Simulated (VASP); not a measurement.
# DyAl (Pm-3m) in VASP: notebook

DyAl is run at these levels: PBEsol; tasks: single point, electric field gradients.

All numbers are computed with VASP 6.6.1; they aren't measurements. Logs are shortened: lines on timing, memory, paths and dates and some standing lists are left out, and cuts for length are marked.

## (1) The cell of the first run

It takes space group Pm-3m (No. 221, cubic). The conventional cell has a = 3.584 Å, b = 3.584 Å, c = 3.584 Å, α = 90.00°, β = 90.00°, γ = 90.00°. Within 4.1 Å of Dy (site symmetry m-3m) lie 8 Al at 3.10 Å and 6 Dy at 3.58 Å. Within 4.1 Å of Al (site symmetry m-3m) lie 8 Dy at 3.10 Å and 6 Al at 3.58 Å.

## (2) Single point, PBEsol, collinear spin, ferromagnetic start

Contents of POSCAR:

```
DyAl
1.0
    3.5835634000      0.0000000000      0.0000000000
    0.0000000000      3.5835634000      0.0000000000
    0.0000000000      0.0000000000      3.5835634000
Dy Al
1 1
Direct
    0.5000000000      0.5000000000      0.5000000000
    0.0000000000      0.0000000000      0.0000000000
```

Contents of INCAR.step1:

```
PREC = Accurate
ENCUT = 520
EDIFF = 1E-6
ISMEAR = -1
SIGMA = 0.05
LREAL = False
LASPH = True
NELM = 150
ALGO = Normal
ISIF = 2
LWAVE = False
LCHARG = True
ISPIN = 2
MAGMOM = 5 0
LMAXMIX = 6
GGA = PS
NBANDS = 22
```

Contents of KPOINTS.step1:

```
regular mesh
0
Gamma
  11 11 11
```

Contents of INCAR.step2:

```
PREC = Accurate
ENCUT = 520
EDIFF = 1E-6
ISMEAR = -5
SIGMA = 0.05
LREAL = False
LASPH = True
NELM = 150
ALGO = Normal
ISIF = 2
LWAVE = False
LCHARG = False
ISPIN = 2
MAGMOM = 5 0
LORBIT = 11
LMAXMIX = 6
GGA = PS
NEDOS = 2001
ICHARG = 11
```

Contents of KPOINTS.step2:

```
regular mesh
0
Gamma
  17 17 17
```

Potentials or basis: VASP PAW PBE potentials, release 64 (Dy, Al).

The run is started by

```bash
cat potpaw_PBE.64/Dy/POTCAR potpaw_PBE.64/Al/POTCAR > POTCAR
cp INCAR.step1 INCAR
cp KPOINTS.step1 KPOINTS
mpirun -np 1 vasp_std > vasp.out
cp INCAR.step2 INCAR
cp KPOINTS.step2 KPOINTS
mpirun -np 1 vasp_std > vasp.out
```

OUTCAR:

```text
PREC = Accurate
   ENCUT = 520
   EDIFF = 1E-6
   ISMEAR = -5
   LREAL = False
   LASPH = True
   NELM = 150
   ISIF = 2
   ISPIN = 2
   LORBIT = 11
   GGA = PS
   ICHARG = 11

 ion  position               nearest neighbor table
   1  0.500  0.500  0.500-   2 3.10   2 3.10   2 3.10   2 3.10   2 3.10   2 3.10   2 3.10   2 3.10

   2  0.000  0.000  0.000-   1 3.10   1 3.10   1 3.10   1 3.10   1 3.10   1 3.10   1 3.10   1 3.10

  LATTYP: Found a simple cubic cell.
 ALAT       =     3.5835634000

  Lattice vectors:

 A1 = (   3.5835634000,   0.0000000000,   0.0000000000)
 A2 = (   0.0000000000,   3.5835634000,   0.0000000000)
 A3 = (   0.0000000000,   0.0000000000,   3.5835634000)

Analysis of symmetry for initial positions (statically):
=====================================================================
 Subroutine PRICEL returns:
 Original cell was already a primitive cell.

 Routine SETGRP: Setting up the symmetry group for a
 simple cubic supercell.

 Subroutine GETGRP returns: Found 48 space group operations
 (whereof 48 operations were pure point group operations)
 out of a pool of 48 trial point group operations.

The static configuration has the point symmetry O_h .

Analysis of symmetry for dynamics (positions and initial velocities):
=====================================================================
 Subroutine PRICEL returns:
 Original cell was already a primitive cell.

 Routine SETGRP: Setting up the symmetry group for a
 simple cubic supercell.

 Subroutine GETGRP returns: Found 48 space group operations
 (whereof 48 operations were pure point group operations)
 out of a pool of 48 trial point group operations.

The dynamic configuration has the point symmetry O_h .

Analysis of structural, dynamic, and magnetic symmetry:
=====================================================================
 Subroutine PRICEL returns:
 Original cell was already a primitive cell.

 Routine SETGRP: Setting up the symmetry group for a
 simple cubic supercell.

 Subroutine GETGRP returns: Found 48 space group operations
 (whereof 48 operations were pure point group operations)
 out of a pool of 48 trial point group operations.

The overall configuration has the point symmetry O_h .

 Subroutine INISYM returns: Found 48 space group operations
 (whereof 48 operations are pure point group operations),
 and found     1 'primitive' translations

----------------------------------------------------------------------------------------

                                     Primitive cell

  volume of cell :      46.0199

  direct lattice vectors                    reciprocal lattice vectors
     3.583563400  0.000000000  0.000000000     0.279051851  0.000000000  0.000000000
     0.000000000  3.583563400  0.000000000     0.000000000  0.279051851  0.000000000
     0.000000000  0.000000000  3.583563400     0.000000000  0.000000000  0.279051851

  length of vectors
     3.583563400  3.583563400  3.583563400     0.279051851  0.279051851  0.279051851

  position of ions in fractional coordinates (direct lattice)
     0.500000000  0.500000000  0.500000000
     0.000000000  0.000000000  0.000000000

  ion indices of the primitive-cell ions
   primitive index   ion index
                 1           1
                 2           2

----------------------------------------------------------------------------------------

 KPOINTS: regular mesh

Automatic generation of k-mesh.
 Grid dimensions read from file:
 generate k-points for:   17   17   17

 Generating k-lattice:

  Cartesian coordinates                     Fractional coordinates (reciprocal lattice)
     0.016414815  0.000000000  0.000000000     0.058823529  0.000000000  0.000000000
     0.000000000  0.016414815  0.000000000     0.000000000  0.058823529  0.000000000
     0.000000000  0.000000000  0.016414815     0.000000000  0.000000000  0.058823529

  Length of vectors
     0.016414815  0.016414815  0.016414815

  Shift w.r.t. Gamma in fractional coordinates (k-lattice)
     0.000000000  0.000000000  0.000000000

 TETIRR: Found   2433 inequivalent tetrahedra from    29478

 Subroutine IBZKPT returns following result:
 ===========================================

 Found    165 irreducible k-points:

 Following reciprocal coordinates:
            Coordinates               Weight
  0.000000  0.000000  0.000000      1.000000
  0.058824  0.000000  0.000000      6.000000
  0.117647  0.000000  0.000000      6.000000
  0.176471  0.000000  0.000000      6.000000
  0.235294  0.000000  0.000000      6.000000
  0.294118  0.000000  0.000000      6.000000
[... 16 lines left out ...]
  0.411765  0.117647  0.000000     24.000000
  0.470588  0.117647  0.000000     24.000000
 [... further k-points ...]
   k-points           NKPTS =    165   k-points in BZ     NKDIM =    165   number of bands    NBANDS=     18
   number of dos      NEDOS =   2001   number of ions     NIONS =      2
   total plane-waves  NPLWV =  21952
   dimension x,y,z NGX =    28 NGY =   28 NGZ =   28
   dimension x,y,z NGXF=    56 NGYF=   56 NGZF=   56
   ions per type =               1   1
   NGX,Y,Z   is equivalent  to a cutoff of  12.99, 12.99, 12.99 a.u.
   NGXF,Y,Z  is equivalent  to a cutoff of  25.98, 25.98, 25.98 a.u.
 SYSTEM =  unknown system
   PREC   = accura    normal or accurate (medium, high low for compatibility)
   ISTART =      0    job   : 0-new  1-cont  2-samecut
   ICHARG =     11    charge: 1-file 2-atom 10-const
   ISPIN  =      2    spin polarized calculation?
   LNONCOLLINEAR =      F non collinear calculations
   LSORBIT =      F    spin-orbit coupling
   LASPH  =      T    aspherical Exc in radial PAW
   ENCUT  =  520.0 eV  38.22 Ry    6.18 a.u.   6.66  6.66  6.66*2*pi/ulx,y,z
   NELM   =    150;   NELMIN=  2; NELMDL=  0     # of ELM steps
   EDIFF  = 0.1E-05   stopping-criterion for ELM
   LREAL  =      F    real-space projection
   EDIFFG = 0.1E-04   stopping-criterion for IOM
   NSW    =      0    number of steps for IOM
   IBRION =     -1    ionic relax: 0-MD 1-quasi-New 2-CG
   NFREE  =      0    steps in history (QN), initial steepest desc. (CG)
   ISIF   =      2    stress and relaxation
   ISYM   =      2    0-nonsym 1-usesym 2-fastsym
   POTIM  = 0.5000    time-step for ionic-motion
   TEBEG  =    0.0;   TEEND  =   0.0 temperature during run
   PSTRESS=    0.0 pullay stress
   NELECT =      23.0000    total number of electrons
   NUPDOWN=      -1.0000    fix difference up-down
   EMIN   =  10.00;   EMAX   =-10.00  energy-range for DOS
   EFERMI =   0.00;   METHOD = LEGACY
   ISMEAR =    -5;   SIGMA  =   0.05  broadening in eV -4-tet -1-fermi 0-gaus
   EFERMI_NEDOS =   21; number of points for ismear=-14 and -15
   IALGO  =     38    algorithm
   IMIX   =      4    mixing-type and parameters
     AMIX     =   0.40;   BMIX     =  1.00
     AMIX_MAG =   1.60;   BMIX_MAG =  1.00
  volume/ion in A,a.u.               =      23.01       155.28
  Fermi-wavevector in a.u.,A,eV,Ry     =   1.299179  2.455092 22.964815  1.687866
  Thomas-Fermi vector in A             =   2.430460
   LORBIT       =     11    0 simple, 1 ext, 2 COOP (PROOUT), +10 PAW based schemes
   GGA     = PS    functional components
   LHFCALC =     F    Hartree Fock is set to
   AEXX    =    0.0000 exact exchange contribution
   IVDW    =     0    specifies the selected vdW correction
   LEPSILON=     F    determine dielectric tensor
   LRPA    =     F    only Hartree local field effects (RPA)
 spin polarized calculation
 Fermi weights with tetrahedron method with Bloechl corrections
  energy-cutoff  :      520.00
  volume of cell :       46.02
 maximum number of plane-waves:      1264
 NGX is ok and might be reduce to    28

 number of electron      22.9999989 magnetization       4.7106650

 Free energy of the ion-electron system (eV)
  ---------------------------------------------------
  ext. energy  EPLUGINS =         0.00000000
  ---------------------------------------------------
  free energy    TOTEN  =       -12.88802884 eV

  energy without entropy =      -12.88802884  energy(sigma->0) =      -12.88802884

 E-fermi :   4.4010     XC(G=0): -10.5139

 val. band max:        4.4092971550   @ k =   0.2941   0.1176   0.0588
 cond. band min:       4.3315538669   @ k =   0.4706   0.4706   0.1176
 fundamental gap:     -0.0777432881
 Fermi energy:         4.4009787741

 spin component 1

 k-point     1 :       0.0000    0.0000    0.0000
  band No.  band energies     occupation
      1     -42.5158      1.00000
      2     -18.1733      1.00000
      3     -18.1733      1.00000
      4     -18.1733      1.00000
      5      -3.2044      1.00000
      6       0.7971      1.00000
[... 10 lines left out ...]
     17       8.1778      0.00000
     18       9.0378      0.00000
[... 463 lines left out ...]
 k-point    24 :       0.4706    0.1176    0.0000
  band No.  band energies     occupation
      1     -42.4964      1.00000
      2     -18.5413      1.00000
      3     -18.1863      1.00000
      4     -18.1341      1.00000
      5      -0.4023      1.00000
      6       0.6584      1.00000
[... 10 lines left out ...]
     17       8.9681      0.00000
     18      10.6546      0.00000

 [... further k-points ...]

 spin component 2

 k-point     1 :       0.0000    0.0000    0.0000
  band No.  band energies     occupation
      1     -40.4553      1.00000
      2     -16.6900      1.00000
      3     -16.6899      1.00000
      4     -16.6899      1.00000
      5      -3.1267      1.00000
      6       4.2407      1.00000
[... 10 lines left out ...]
     17       8.3512      0.00000
     18       9.5614      0.00000
[... 463 lines left out ...]
 k-point    24 :       0.4706    0.1176    0.0000
  band No.  band energies     occupation
      1     -40.4322      1.00000
      2     -17.1226      1.00000
      3     -16.7039      1.00000
      4     -16.6426      1.00000
      5      -0.2870      1.00000
      6       0.8824      1.00000
[... 10 lines left out ...]
     17       9.4976      0.00000
     18      10.9745      0.00000

 [... further k-points ...]
[... 5 lines left out ...]
  --------------------------------------------------------------------------------------
  -------------------------------------------------------------------------------------
  Total       -0.0372005     -0.0372005     -0.0372005      0.0000000      0.0000000     -0.0000000
  in kB       -1.2951317     -1.2951317     -1.2951317      0.0000000      0.0000000     -0.0000000
  external PRESSURE =      -1.2951317 kB  Pullay stress =       0.0000000 kB

 VOLUME and BASIS-vectors are now :
 -----------------------------------------------------------------------------
  energy-cutoff  :      520.00
  volume of cell :       46.02
      direct lattice vectors                 reciprocal lattice vectors
     3.583563400  0.000000000  0.000000000     0.279051851  0.000000000  0.000000000
     0.000000000  3.583563400  0.000000000     0.000000000  0.279051851  0.000000000
     0.000000000  0.000000000  3.583563400     0.000000000  0.000000000  0.279051851

 POSITION                                       TOTAL-FORCE (eV/Angst)
 -----------------------------------------------------------------------------------
      1.79178      1.79178      1.79178         0.000000      0.000000      0.000000
      0.00000      0.00000      0.00000         0.000000      0.000000      0.000000
 -----------------------------------------------------------------------------------
    total drift:                               -0.000000      0.000000      0.000000

  FREE ENERGIE OF THE ION-ELECTRON SYSTEM (eV)
  ---------------------------------------------------
  free  energy   TOTEN  =       -12.8880288431 eV

  energy  without entropy=      -12.8880288431  energy(sigma->0) =      -12.88802884

 total charge

# of ion       s       p       d       f       tot
--------------------------------------------------
    1        2.117   5.834   0.594   9.208  17.754
    2        0.451   0.348   0.000   0.000   0.799
--------------------------------------------------
tot          2.567   6.183   0.594   9.208  18.553

 magnetization (x)

# of ion       s       p       d       f       tot
--------------------------------------------------
    1        0.006  -0.048   0.061   4.641   4.659
    2       -0.010  -0.011   0.000   0.000  -0.021
--------------------------------------------------
tot         -0.005  -0.059   0.061   4.641   4.638
```

It took 4.1 min on 1 thread of Intel Xeon 6975P-C (Granite Rapids), shared host; peak memory 0.36 GiB.

Results:

```
Net moment                                            : 4.71 μB per cell
Site moments                                          : Dy +4.66; Al -0.02 μB
Valence electrons inside the program's atomic spheres : Dy 17.75; Al 0.80
```

Levels at points of the mesh, in eV from the Fermi level:
Spin up:
```tsv
k point	band 11	band 12	band 13	band 14	band 15	band 16	band 17	band 18
(0.00, 0.00, 0.00)	-3.29	-2.71	-0.50	-0.50	3.78	3.78	3.78	4.64
```
Spin down:
| k point | band 6 | band 7 | band 8 | band 9 | band 10 | band 11 | band 12 | band 13 |
| --- | --- | --- | --- | --- | --- | --- | --- | --- |
| (0.00, 0.00, 0.00) | -0.16 | -0.14 | -0.14 | -0.04 | -0.04 | -0.04 | 0.53 | 0.53 |

Caveat: the magnetic or orbital state may not be the lowest; the PAW data sets were made with another functional, which shifts forces and pressure a little; spin-orbit coupling is left out, which moves the levels of the heavy elements; semilocal functionals describe open f shells poorly, which spoils levels, moments and volumes; tetrahedron occupations give inexact forces and stress in metals.

(Part 1 of 2 ends here.)
